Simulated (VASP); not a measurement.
## Gallium: structure and properties in VASP

Wanted: the relaxed cell of Gallium and its properties. The steps: full relaxation (rev-vdW-DF2), single point with fields (rev-vdW-DF2), band structure (rev-vdW-DF2), density of states (rev-vdW-DF2) and electric field gradients (rev-vdW-DF2). The start is a cell from a database of measured crystal structures.

Main program and level: VASP 6.6.1; rev-vdW-DF2; plane waves and PAW (Ga_d).

### 1. Starting point

Before any relaxation, the start is as follows. Symmetry: Cmce, No. 64, orthorhombic system. The conventional cell has a = 4.523 Å, b = 7.661 Å, c = 4.524 Å, α = 90.00°, β = 90.00°, γ = 90.00°. Ga has 5 Ga at 2.48 to 2.73 Å nearest.

### 2. Full relaxation (rev-vdW-DF2)

Properties are meant for the cell that this level of theory prefers, so cell and atoms are relaxed first (ISIF = 3) until forces and stress are small; EDIFFG sets the threshold. rev-vdW-DF2 revises the exchange of vdW-DF2 for solids. LUSE_VDW switches on a nonlocal correlation term for dispersion.

File INCAR:

```
SYSTEM = Ga
PREC = Accurate
ENCUT = 400
EDIFF = 1E-06
NELM = 100
ISMEAR = 1
SIGMA = 0.2
LREAL = .FALSE.
ALGO = Normal
GGA = MK
AGGAC = 0
LUSE_VDW = .TRUE.
PARAM1 = 0.1234
PARAM2 = 0.711357
ZAB_VDW = -1.8867
LASPH = .TRUE.
NBANDS = 32
LORBIT = 11
LWAVE = .FALSE.
LCHARG = .FALSE.
KPAR = 4
IBRION = 2
NSW = 60
ISIF = 3
EDIFFG = -0.01
```

File POSCAR:

```
Ga
1.0
    2.2615000000     -3.8305000000      0.0000000000
    2.2615000000      3.8305000000      0.0000000000
    0.0000000000      0.0000000000      4.5240000000
Ga
4
Direct
    0.8451000000      0.1549000000      0.0810000000
    0.6549000000      0.3451000000      0.5810000000
    0.1549000000      0.8451000000      0.9190000000
    0.3451000000      0.6549000000      0.4190000000
```

File KPOINTS:

```
Automatic mesh
0
Gamma
6 6 5
0 0 0
```

Potentials, in the order of the species: Ga_d (PBE family, release 64).

Started as:

```console
> mpirun -np 4 vasp_std
```

The log of the run:

```text
[banner, memory and clock lines left out]
running    4 mpi-ranks, on    1 nodes
 distrk:  each k-point on    1 cores,    4 groups
 distr:  one band on    1 cores,    1 groups

 POSCAR found type information on POSCAR Ga
 POSCAR found :  1 types and       4 ions
|                                                                             |
|               ----> ADVICE to this user running VASP <----                  |
|                                                                             |
|     You have switched on vdW-DFT.                                           |
|     This routine was written and supplied by Jiri Klimes. We recommend      |
|     that you carefully read and cite the following publications:            |
|       J. Klimes, D.R. Bowler, A. Michelides                                 |
|          J. Phys.: Cond Matt. 22 022201 (2010)                              |
|       J. Klimes, D.R. Bowler, A. Michelides                                 |
|          Phys. Rev. B. 83, 195131 (2011)                                    |
|     and references therein.                                                 |
|                                                                             |

|                                                                             |
|               ----> ADVICE to this user running VASP <----                  |
|                                                                             |
|     You enforced a specific xc type in the INCAR file but a different       |
|     [... a line on the potential file left out ...]
|     I HOPE YOU KNOW WHAT YOU ARE DOING!                                     |
|                                                                             |

 LDA part: xc-table for (Slater+PW92), standard interpolation
 POSCAR, INCAR and KPOINTS ok, starting setup
 FFT: planning ... GRIDC
 FFT: planning ... GRID_SOFT
 FFT: planning ... GRID
 WAVECAR not read
 entering main loop
       N       E                     dE             d eps       ncg     rms          rms(c)
DAV:   1     0.342302914802E+03    0.34230E+03   -0.22683E+04  2528   0.265E+03
DAV:   2     0.379620932050E+02   -0.30434E+03   -0.29830E+03  2632   0.506E+02
DAV:   3     0.130070306326E+01   -0.36661E+02   -0.36413E+02  2896   0.140E+02
DAV:   4     0.314120309875E+00   -0.98658E+00   -0.98557E+00  2712   0.276E+01
DAV:   5     0.292257805366E+00   -0.21863E-01   -0.21860E-01  3088   0.409E+00    0.246E+00
DAV:   6     0.378149726570E+00    0.85892E-01   -0.19855E-01  2984   0.616E+00    0.134E+00
DAV:   7     0.396498202696E+00    0.18348E-01   -0.58551E-02  3536   0.270E+00    0.298E-01
DAV:   8     0.397381143088E+00    0.88294E-03   -0.14384E-02  2800   0.132E+00    0.476E-02
DAV:   9     0.397218102898E+00   -0.16304E-03   -0.10648E-03  2776   0.361E-01    0.263E-02
DAV:  10     0.397211215633E+00   -0.68873E-05   -0.21338E-04  2928   0.166E-01    0.578E-03
DAV:  11     0.397208998442E+00   -0.22172E-05   -0.36170E-05  2912   0.714E-02    0.510E-03
DAV:  12     0.397209621009E+00    0.62257E-06   -0.11076E-05  2936   0.402E-02    0.709E-04
DAV:  13     0.397209543913E+00   -0.77096E-07   -0.95488E-07  1856   0.939E-03
   1 F= 0.39720954E+00 E0= 0.39807011E+00  d E =0.397210E+00
 curvature:   0.00 expect dE= 0.000E+00 dE for cont linesearch  0.000E+00
 trial: gam= 0.00000 g(F)=  0.139E-02 g(S)=  0.132E-02 ort = 0.000E+00 (trialstep = 0.100E+01)
 search vector abs. value=  0.270E-02
 bond charge predicted
       N       E                     dE             d eps       ncg     rms          rms(c)
DAV:   1     0.371350567344E+00   -0.25859E-01   -0.60015E-01  2824   0.858E+00    0.973E-01
DAV:   2     0.390378740663E+00    0.19028E-01   -0.78373E-02  2920   0.354E+00    0.412E-01
DAV:   3     0.394866705137E+00    0.44880E-02   -0.76347E-03  3512   0.892E-01    0.108E-01
DAV:   4     0.395472758768E+00    0.60605E-03   -0.11078E-03  2992   0.299E-01    0.574E-03
DAV:   5     0.395469396291E+00   -0.33625E-05   -0.33794E-05  3488   0.492E-02    0.393E-03
DAV:   6     0.395469973857E+00    0.57757E-06   -0.16054E-06  1896   0.129E-02
   2 F= 0.39546997E+00 E0= 0.39626933E+00  d E =-.173957E-02
[... from here on, the cycles between the ionic steps are left out ...]
   3 F= 0.39530961E+00 E0= 0.39607972E+00  d E =-.189993E-02
   4 F= 0.39448126E+00 E0= 0.39515931E+00  d E =-.828354E-03
   5 F= 0.39375372E+00 E0= 0.39417719E+00  d E =-.155589E-02
   6 F= 0.39387823E+00 E0= 0.39361032E+00  d E =-.143139E-02
   7 F= 0.39353132E+00 E0= 0.39369207E+00  d E =-.177829E-02
   8 F= 0.39352644E+00 E0= 0.39361216E+00  d E =-.178317E-02
   9 F= 0.39329934E+00 E0= 0.39331015E+00  d E =-.227099E-03
  10 F= 0.39320980E+00 E0= 0.39315444E+00  d E =-.316635E-03
  11 F= 0.39301323E+00 E0= 0.39294790E+00  d E =-.196578E-03
  12 F= 0.39264957E+00 E0= 0.39253869E+00  d E =-.560230E-03
  13 F= 0.39260296E+00 E0= 0.39247237E+00  d E =-.606845E-03
  14 F= 0.39260497E+00 E0= 0.39244861E+00  d E =-.604836E-03
 curvature: -11.50 expect dE=-0.896E-03 dE for cont linesearch -0.129E-04
 ZBRENT: bracketing found
 ZBRENT: interpolating
 opt :   4.7791  next Energy=     0.392596 (dE=-0.614E-03)
 bond charge predicted
       N       E                     dE             d eps       ncg     rms          rms(c)
DAV:   1     0.392618116781E+00    0.13619E-04   -0.34900E-02  2696   0.114E+00    0.517E-02
DAV:   2     0.392576647637E+00   -0.41469E-04   -0.93951E-04  3632   0.292E-01    0.294E-02
DAV:   3     0.392597176822E+00    0.20529E-04   -0.42276E-05  3136   0.779E-02    0.461E-03
DAV:   4     0.392596275939E+00   -0.90088E-06   -0.16424E-05  2632   0.414E-02    0.252E-03
DAV:   5     0.392596464146E+00    0.18821E-06   -0.78519E-07  1400   0.862E-03
  15 F= 0.39259646E+00 E0= 0.39245288E+00  d E =-.613339E-03
 curvature:  -6.48 expect dE=-0.173E-03 dE for cont linesearch -0.442E-07
 trial: gam= 0.08343 g(F)=  0.113E-05 g(S)=  0.256E-04 ort =-0.224E-05 (trialstep = 0.163E+01)
 search vector abs. value=  0.315E-04
 reached required accuracy - stopping structural energy minimisation
```

Wall time 5.4 min (4 MPI ranks of AMD EPYC 7R43, shared host); peak memory 1.4 GiB.

The logs omit lines about the potential files and the build; timing stands in the text.

From OUTCAR (step 2):

```text
ion  position               nearest neighbor table
   1  0.845  0.155  0.081-   3 2.48   2 2.69   2 2.69   4 2.73   4 2.73   3 2.79   3 2.79
   2  0.655  0.345  0.581-   4 2.48   1 2.69   1 2.69   3 2.73   3 2.73   4 2.79   4 2.79
   3  0.155  0.845  0.919-   1 2.48   4 2.69   4 2.69   2 2.73   2 2.73   1 2.79   1 2.79
   4  0.345  0.655  0.419-   2 2.48   3 2.69   3 2.69   1 2.73   1 2.73   2 2.79   2 2.79

  LATTYP: Found a base centered orthorhombic cell.
 ALAT       =     4.5230000000
 B/A-ratio  =     1.6937873093
 C/A-ratio  =     1.0002210922

 Subroutine GETGRP returns: Found  8 space group operations
 (whereof  4 operations were pure point group operations)

The static configuration has the point symmetry C_2h.
 The point group associated with its full space group is D_2h.

 Found     39 irreducible k-points:

   k-points           NKPTS =     39   k-points in BZ     NKDIM =     39   number of bands    NBANDS=     32

   dimension x,y,z NGX =    30 NGY =   30 NGZ =   30
   dimension x,y,z NGXF=    60 NGYF=   60 NGZF=   60

   ENCUT  =  400.0 eV  29.40 Ry    5.42 a.u.   7.25  7.25  7.38*2*pi/ulx,y,z

   NELECT =      52.0000    total number of electrons

 k-points in reciprocal lattice and weights: Automatic mesh
   0.00000000  0.00000000  0.00000000       0.006
   0.16666667  0.00000000  0.00000000       0.022
   0.33333333 -0.00000000  0.00000000       0.022
   0.50000000 -0.00000000  0.00000000       0.011
   0.16666667  0.16666667  0.00000000       0.011
   0.33333333  0.16666667  0.00000000       0.022
   0.50000000  0.16666667  0.00000000       0.022
  -0.33333333  0.16666667  0.00000000       0.022
  -0.16666667  0.16666667  0.00000000       0.011
[...]
-0.33333333  0.33333333  0.40000000       0.022
   0.50000000  0.50000000  0.40000000       0.011

 average (electrostatic) potential at core
       1 -65.4195       2 -65.4195       3 -65.4195       4 -65.4195

 E-fermi :   4.7226

 k-point     1 :       0.0000    0.0000    0.0000
  band No.  band energies     occupation
    ...
     22       0.5073      2.00000
     23       1.1115      2.00000
     24       2.8212      2.00000
     25       3.1098      2.00000
     26       4.3165      2.01448
     27       5.6668     -0.00000
     28       5.8901     -0.00000
     29       5.9966     -0.00000
     30       9.6710      0.00000
     31      10.1547      0.00000
    ...

 k-point     2 :       0.1667    0.0000    0.0000
  band No.  band energies     occupation
    ...
     22       0.1272      2.00000
     23       1.0298      2.00000
     24       1.2704      2.00000
     25       3.6548      2.00000
     26       4.1991      2.00135
     27       5.3865     -0.00003
     28       7.0144     -0.00000
     29       7.9740     -0.00000
     30       8.4692     -0.00000
     31       8.7773      0.00000
    ...

 k-point     3 :       0.3333   -0.0000    0.0000
  band No.  band energies     occupation
    ...
     22      -1.9182      2.00000
     23       1.1514      2.00000
     24       1.5104      2.00000
     25       3.2220      2.00000
     26       3.5393      2.00000
     27       6.3678     -0.00000
     28       6.5643     -0.00000
     29       7.6334     -0.00000
     30       8.8718      0.00000
     31       9.9188      0.00000
    ...

Total vdW correction in eV:      9.8478109

  Total       -0.0261275      0.0335293     -0.0177356      0.0000000      0.0000000      0.0000000
  in kB       -0.5290329      0.6789069     -0.3591122      0.0000000      0.0000000      0.0000000
  external PRESSURE =      -0.0697461 kB  Pullay stress =       0.0000000 kB

  energy-cutoff  :      400.00
  volume of cell :       79.13
      direct lattice vectors                 reciprocal lattice vectors
     2.291711446 -3.793701950  0.000000000     0.218177555 -0.131797386  0.000000000
     2.291711446  3.793701950 -0.000000000     0.218177555  0.131797386 -0.000000000
     0.000000000  0.000000000  4.550635524     0.000000000  0.000000000  0.219749526

 POSITION                                       TOTAL-FORCE (eV/Angst)
 -----------------------------------------------------------------------------------
      2.29171     -2.60578      0.39462         0.000000     -0.000979      0.002207
      2.29171     -1.18792      2.66994         0.000000      0.000979      0.002207
      2.29171      2.60578      4.15602         0.000000      0.000979     -0.002207
      2.29171      1.18792      1.88070         0.000000     -0.000979     -0.002207
 -----------------------------------------------------------------------------------
    total drift:                                0.000000      0.000000      0.000000

  FREE ENERGIE OF THE ION-ELECTRON SYSTEM (eV)
  ---------------------------------------------------
  free  energy   TOTEN  =         0.3925964641 eV

  energy  without entropy=        0.3921657003  energy(sigma->0) =        0.39245288

Total vdW correction in eV:      9.8477998

 reached required accuracy - stopping structural energy minimisation

 total charge
# of ion       s       p       d       tot
------------------------------------------
    1        0.971   0.701   9.956  11.628
    2        0.971   0.701   9.956  11.628
    3        0.971   0.701   9.956  11.628
    4        0.971   0.701   9.956  11.628
--------------------------------------------------
tot          3.883   2.805  39.825  46.512

[... 3 further parts left out ...]
```

The k-mesh is coarse for a metal. The PAW data sets were made with PBE, which is usual practice but a small mismatch for other functionals. The run keeps the 8 symmetry operations of its start, so it cannot find a distortion of lower symmetry.

The steps of the relaxation:

| step | energy less that of the first step (eV) | largest force (eV/Å) | pressure (GPa) | volume (Å³) |
| --- | --- | --- | --- | --- |
| 1 | 0.0000 | 0.0848 | 0.38 | 78.38 |
| 2 | -0.0017 | 0.0349 | 0.01 | 78.91 |
| 3 | -0.0019 | 0.0213 | -0.13 | 79.08 |
| 4 | -0.0027 | 0.0212 | -0.04 | 79.07 |
| 5 | -0.0035 | 0.0231 | 0.01 | 79.04 |
| 6 | -0.0033 | 0.0310 | 0.11 | 78.99 |
| 7 | -0.0037 | 0.0259 | 0.03 | 79.03 |
| 8 | -0.0037 | 0.0264 | 0.05 | 79.02 |
| 9 | -0.0039 | 0.0245 | 0.00 | 79.12 |
| 10 | -0.0040 | 0.0311 | -0.07 | 79.21 |
| 11 | -0.0042 | 0.0250 | -0.10 | 79.20 |
| 12 | -0.0046 | 0.0100 | 0.05 | 79.15 |
| 13 | -0.0046 | 0.0039 | -0.08 | 79.14 |
| 14 | -0.0046 | 0.0029 | -0.08 | 79.12 |
| 15 | -0.0046 | 0.0024 | -0.01 | 79.13 |

| conventional cell, symmetrised | before | after | change |
| --- | --- | --- | --- |
| a (Å) | 4.523 | 4.583 | +1.3 % |
| b (Å) | 7.661 | 7.587 | -1.0 % |
| c (Å) | 4.524 | 4.551 | +0.6 % |
| volume (Å³/atom) | 19.59 | 19.78 | +1.0 % |

The atoms that moved most (Å, as changes of fractional coordinates times the final cell):

| atom | dx | dy | dz | length |
| --- | --- | --- | --- | --- |
| Ga2 | 0.000 | -0.013 | 0.026 | 0.029 |
| Ga3 | 0.000 | -0.013 | -0.026 | 0.029 |
| Ga1 | 0.000 | 0.013 | 0.026 | 0.029 |
| Ga4 | 0.000 | 0.013 | -0.026 | 0.029 |

The relaxed structure:

```
Ga
1.0
     2.29171   -3.79370    0.00000
     2.29171    3.79370    0.00000
     0.00000    0.00000    4.55064
Ga
4
Direct
  0.84343 0.15657 0.08672
  0.65657 0.34343 0.58672
  0.15657 0.84343 0.91328
  0.34343 0.65657 0.41328
```

This step gave:

```yaml
electrons: 52
bands: 32
irreducible_k_points: 39
symmetry_operations: 8
free_energy_toten: 0.3926 eV
energy_at_zero_smearing: 0.3925 eV
fermi_energy: 4.723 eV
pressure: -0.006975 GPa
metallic: yes
scf_cycles_over_all_ionic_steps: 91
```

It ends with a largest force of 0.002 eV/Å and a pressure of -0.01 GPa. The volume lies +1.0 % from that of the database's start.

(Part 1 of 3 ends here.)

[Lines on the potential files, build, host, timing and source positions are cut from VASP's logs without a mark.]

[Logs are printed without paths, hosts, clocks, repeated set-up lines and the standing remarks that a program may print on its own settings, such as how far it seeks lower states.]

[Hosts, paths, dates, database ids (printed as entryN), source tags and the programs' standing remarks are cut or masked in the printed files.]

[A measured line is paired with the nearest computed mode of its activity, which favours agreement.]

[In band tables of VASP the shares of atoms and orbitals are scaled to a sum of 1 inside the atoms' spheres.]
